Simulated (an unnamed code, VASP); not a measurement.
# Si25O48 (start site: Si_i (8-fold void)): VASP beside the unnamed code, part 2 of 2

One calculation is typed for both programs; each brings its own data sets. How far apart do they land? Of the first pair: The structure shown is the start of the unnamed-code relaxation below; VASP solves that cell, so the two are compared at the walk's first step.

VASP 6.6.1 and the unnamed code.

So far. Step 3 (VASP: single point, HSE06, start cell, pair 1): The run ends at a pressure of 0.72 GPa, with forces up to 0.17 eV/Å.

## (5) the unnamed code: relaxation, HSE06

This run makes the geometry at which the two programs are then compared.

The structure compared here is the end of the unnamed-code relaxation.

This is the run of step 2 again, met here at its other cell.

## (6) VASP: single point, HSE06, relaxed atoms in a fixed cell, pair 2

The same cell, functional and mesh now go to VASP, with its own data sets.

The run reads the wave functions of an earlier VASP run, which isn't shown here.

INCAR reads:

```
SYSTEM = Si25O48
PREC = Accurate
ENCUT = 520
EDIFF = 1E-06
NELM = 100
ISMEAR = 0
SIGMA = 0.01
LREAL = Auto
ALGO = Normal
LHFCALC = .TRUE.
AEXX = 0.25
GGA = PE
HFSCREEN = 0.208
LASPH = .TRUE.
NBANDS = 245
PRECFOCK = Fast
LORBIT = 11
LWAVE = .FALSE.
LCHARG = .FALSE.
ISIF = 2
```

POSCAR reads:

```
Si25O48
1.0
    9.8422041362      0.0000000022      0.0000000000
   -4.9211020562      8.5235988022      0.0000000000
    0.0000000000      0.0000000000     10.8330695200
Si O
25 48
Direct
    0.2529196628      0.2641160136      0.0038997327
    0.9875032991      0.2310896973      0.3452970534
    0.2421992758      0.9900049523      0.1689790334
    0.2589322536      0.2636200254      0.5015883636
    0.0120207751      0.2433223370      0.8214697012
    0.2341232808      0.0034560711      0.6680259359
    0.2655995656      0.7527957933      0.9986892127
    0.9986466355      0.7340365090      0.3317745066
    0.2510173761      0.5013916038      0.1690585946
    0.2681699120      0.7752322453      0.4969335011
    0.0008887617      0.7352133606      0.8350077263
    0.2322291581      0.5075751773      0.6627066574
    0.7485628480      0.2501493970      0.9977160881
    0.4955021969      0.2280292553      0.3374731990
    0.7466055700      0.0109571291      0.1629137626
    0.7673124953      0.2751216855      0.5040654519
    0.4952814457      0.2436001403      0.8322485699
    0.7406145248      0.0044353421      0.6651595543
    0.7573293744      0.7475897222      0.9978189284
    0.5042505109      0.7481142277      0.3345520605
    0.7339686977      0.4869523117      0.1680652398
    0.7654100504      0.7690732894      0.4987466142
    0.5040383244      0.7322975396      0.8292805083
    0.7313530880      0.5068277275      0.6698630084
    0.9997977421      0.2005454032      0.0834025859
    0.1222604850      0.2019312078      0.3978102819
    0.3323756029      0.4375623569      0.0759795835
    0.0743779715      0.3465729545      0.2173038823
    0.2267433229      0.1243826518      0.1016476392
    0.3649009758      0.0615810632      0.2824746464
    0.4179339213      0.2909652413      0.4377743016
    0.1642532074      0.2367715014      0.8641033061
    0.2810284801      0.4245786706      0.5574614970
    0.0643976779      0.3850128331      0.7257620225
    0.2012632938      0.1348906736      0.6096745283
    0.3698382833      0.0780719125      0.7709079417
    0.4219757512      0.2913329040      0.9428803620
    0.1355525534      0.7100953703      0.3905581218
    0.2998119522      0.9084043326      0.0699945502
    0.0722388630      0.8635062855      0.2238266247
    0.1982137675      0.6098822314      0.0975668934
    0.3566369287      0.5816574328      0.2874624132
    0.4340937620      0.8102572013      0.4417419346
    0.1344850339      0.7049148289      0.8924593878
    0.2901082894      0.9342385522      0.5568271063
    0.0746133440      0.8680618070      0.7293113671
    0.2100711379      0.6444093191      0.6041112051
    0.3682153121      0.5761152882      0.7650457253
    0.4269743657      0.7822499605      0.9384378297
    0.6313113042      0.2076781163      0.4017399208
    0.8013829864      0.4114760430      0.0691695480
    0.5725871800      0.3550000349      0.2282871009
    0.6672333855      0.1050236142      0.0908552615
    0.8352333771      0.0723021878      0.3027141730
    0.9351501059      0.3204325421      0.4409991586
    0.6428894959      0.2247501323      0.8793323637
    0.7894528621      0.4340937341      0.5626892006
    0.5654418149      0.3759246694      0.7250724842
    0.7185284927      0.1433000925      0.6092801610
    0.8772521081      0.0794153855      0.7689545383
    0.9251429452      0.2719260763      0.9494401307
    0.6297012535      0.7080173179      0.3958632487
    0.7727364134      0.8973876978      0.0651735898
    0.5775222424      0.8691501222      0.2239129273
    0.6997669260      0.6083807783      0.0968028888
    0.8650615248      0.5701419897      0.2743163789
    0.9249072851      0.7931418847      0.4374745124
    0.6346241719      0.6964583623      0.8843262349
    0.7983120476      0.9333846966      0.5570871536
    0.5816013835      0.8727627844      0.7289516209
    0.7093844292      0.6438660117      0.6099430386
    0.8639864706      0.5743601484      0.7762271600
    0.9272982053      0.7910930735      0.9429582556
```

KPOINTS reads:

```
Automatic mesh
0
Gamma
1 1 1
0 0 0
```

Potentials, in the order of the species: Si and O (PBE family, release 64).

Run with:

```bash
> export OMP_NUM_THREADS=3
> mpirun -np 1 vasp_gam
```

The program printed:

```text
[... set-up lines as in an earlier step ...]
 entering main loop
       N       E                     dE             d eps       ncg     rms          rms(c)
DAV:   1    -0.699495254588E+03   -0.69950E+03   -0.11666E+01   556   0.872E+00    0.158E+01
DAV:   2    -0.699588219356E+03   -0.92965E-01   -0.48330E-01   580   0.146E+00    0.115E+01
DAV:   3    -0.699550889250E+03    0.37330E-01   -0.41479E-02   580   0.437E-01    0.692E+00
DAV:   4    -0.699542664083E+03    0.82252E-02   -0.14463E-02   580   0.235E-01    0.396E+00
[...]
DAV:   9    -0.699539003028E+03    0.18517E-04   -0.18537E-05   588   0.128E-02    0.234E-01
DAV:  10    -0.699538999855E+03    0.31728E-05   -0.58380E-06   580   0.768E-03    0.133E-01
DAV:  11    -0.699539000267E+03   -0.41181E-06   -0.18768E-06   388   0.477E-03
   1 F= -.69953900E+03 E0= -.69953900E+03  d E =-.168333E-19
```

OUTCAR, selected parts (step 6):

```text
  Total        5.1500306     12.5135090     15.3669559     -6.4033628      2.1095992      3.6323379
  in kB        9.0793237     22.0608781     27.0914049    -11.2889043      3.7191495      6.4036845
  external PRESSURE =      19.4105356 kB  Pullay stress =       0.0000000 kB

 POSITION                                       TOTAL-FORCE (eV/Angst)
 -----------------------------------------------------------------------------------
      1.18955      2.25122      0.04225         0.019763     -0.010348      0.017962
      8.58199      1.96972      3.74063         0.032361      0.033280     -0.020130
     -2.48814      8.43841      1.83056        -0.005767      0.005547     -0.012189
      1.25116      2.24699      5.43374        -0.003740      0.020995     -0.004308
     -1.07910      2.07398      8.89904        -0.043191     -0.013436      0.020222
      2.28728      0.02946      7.23677        -0.022927      0.003683     -0.000323
     -1.09050      6.41653     10.81887         0.012400      0.012744     -0.001068
      6.21662      6.25663      3.59414         0.004272     -0.024049      0.003186
      0.00317      4.27366      1.83142        -0.047172     -0.020544      0.037109
     -1.17561      6.60777      5.38332         0.007143      0.015016     -0.001658
     -3.60931      6.26666      9.04570         0.019105     -0.017775     -0.001670
     -0.21218      4.32637      7.17915        -0.015108     -0.002141     -0.006048
      6.13650      2.13217     10.80833         0.038130      0.030607     -0.037383
      3.75468      1.94363      3.65587         0.004943     -0.011544      0.002295
[...]
-----------------------------------------------------------------------------------
    total drift:                               -0.021644      0.023820      0.001849

  FREE ENERGIE OF THE ION-ELECTRON SYSTEM (eV)
  ---------------------------------------------------
  free  energy   TOTEN  =      -699.5390002672 eV

  energy  without entropy=     -699.5390002672  energy(sigma->0) =     -699.53900027

[... 1 part as in an earlier step ...]

[... 2 further parts left out ...]
[key lines of the parts left out:]
E-fermi :   3.6120
```

The run ends at a pressure of 1.94 GPa, with forces up to 0.063 eV/Å.

## (7) Differences

The two programs side by side:

```csv
quantity,unnamed code,VASP,difference
gap on the k mesh (eV),3.957,3.973,-0.016
```

The largest component of a force difference here is 44 meV/Å. A gap on the mesh is an upper bound, since the band edges may lie between its points.

## (8) Results

- r.m.s. force difference (single point, HSE06, start cell, pair 1): 17 meV/Å
- r.m.s. force difference (single point, HSE06, relaxed atoms in a fixed cell, pair 2): 17 meV/Å

In words: The r.m.s. force difference is 17 meV/Å (single point, HSE06, relaxed atoms in a fixed cell, pair 2), beyond the 12 meV/Å picked in this series as the mark of a large difference. What causes the difference of the single point, HSE06, start cell, pair 1 pair stays open here. What causes the difference of the single point, HSE06, relaxed atoms in a fixed cell, pair 2 pair stays open here. Such differences can come from data sets, numerical settings and the points named under the comparisons, not from the functional's error against experiment.

[Lines on the potential files, build, host, timing and source positions are cut from VASP's logs without a mark.]

[Logs are printed without paths, hosts, clocks, repeated set-up lines and the standing remarks that a program may print on its own settings, such as how far it seeks lower states.]

[Hosts, paths, dates, database ids (printed as entryN), source tags and the programs' standing remarks are cut or masked in the printed files.]

[VASP runs that did not converge can be left out without a line of their own.]
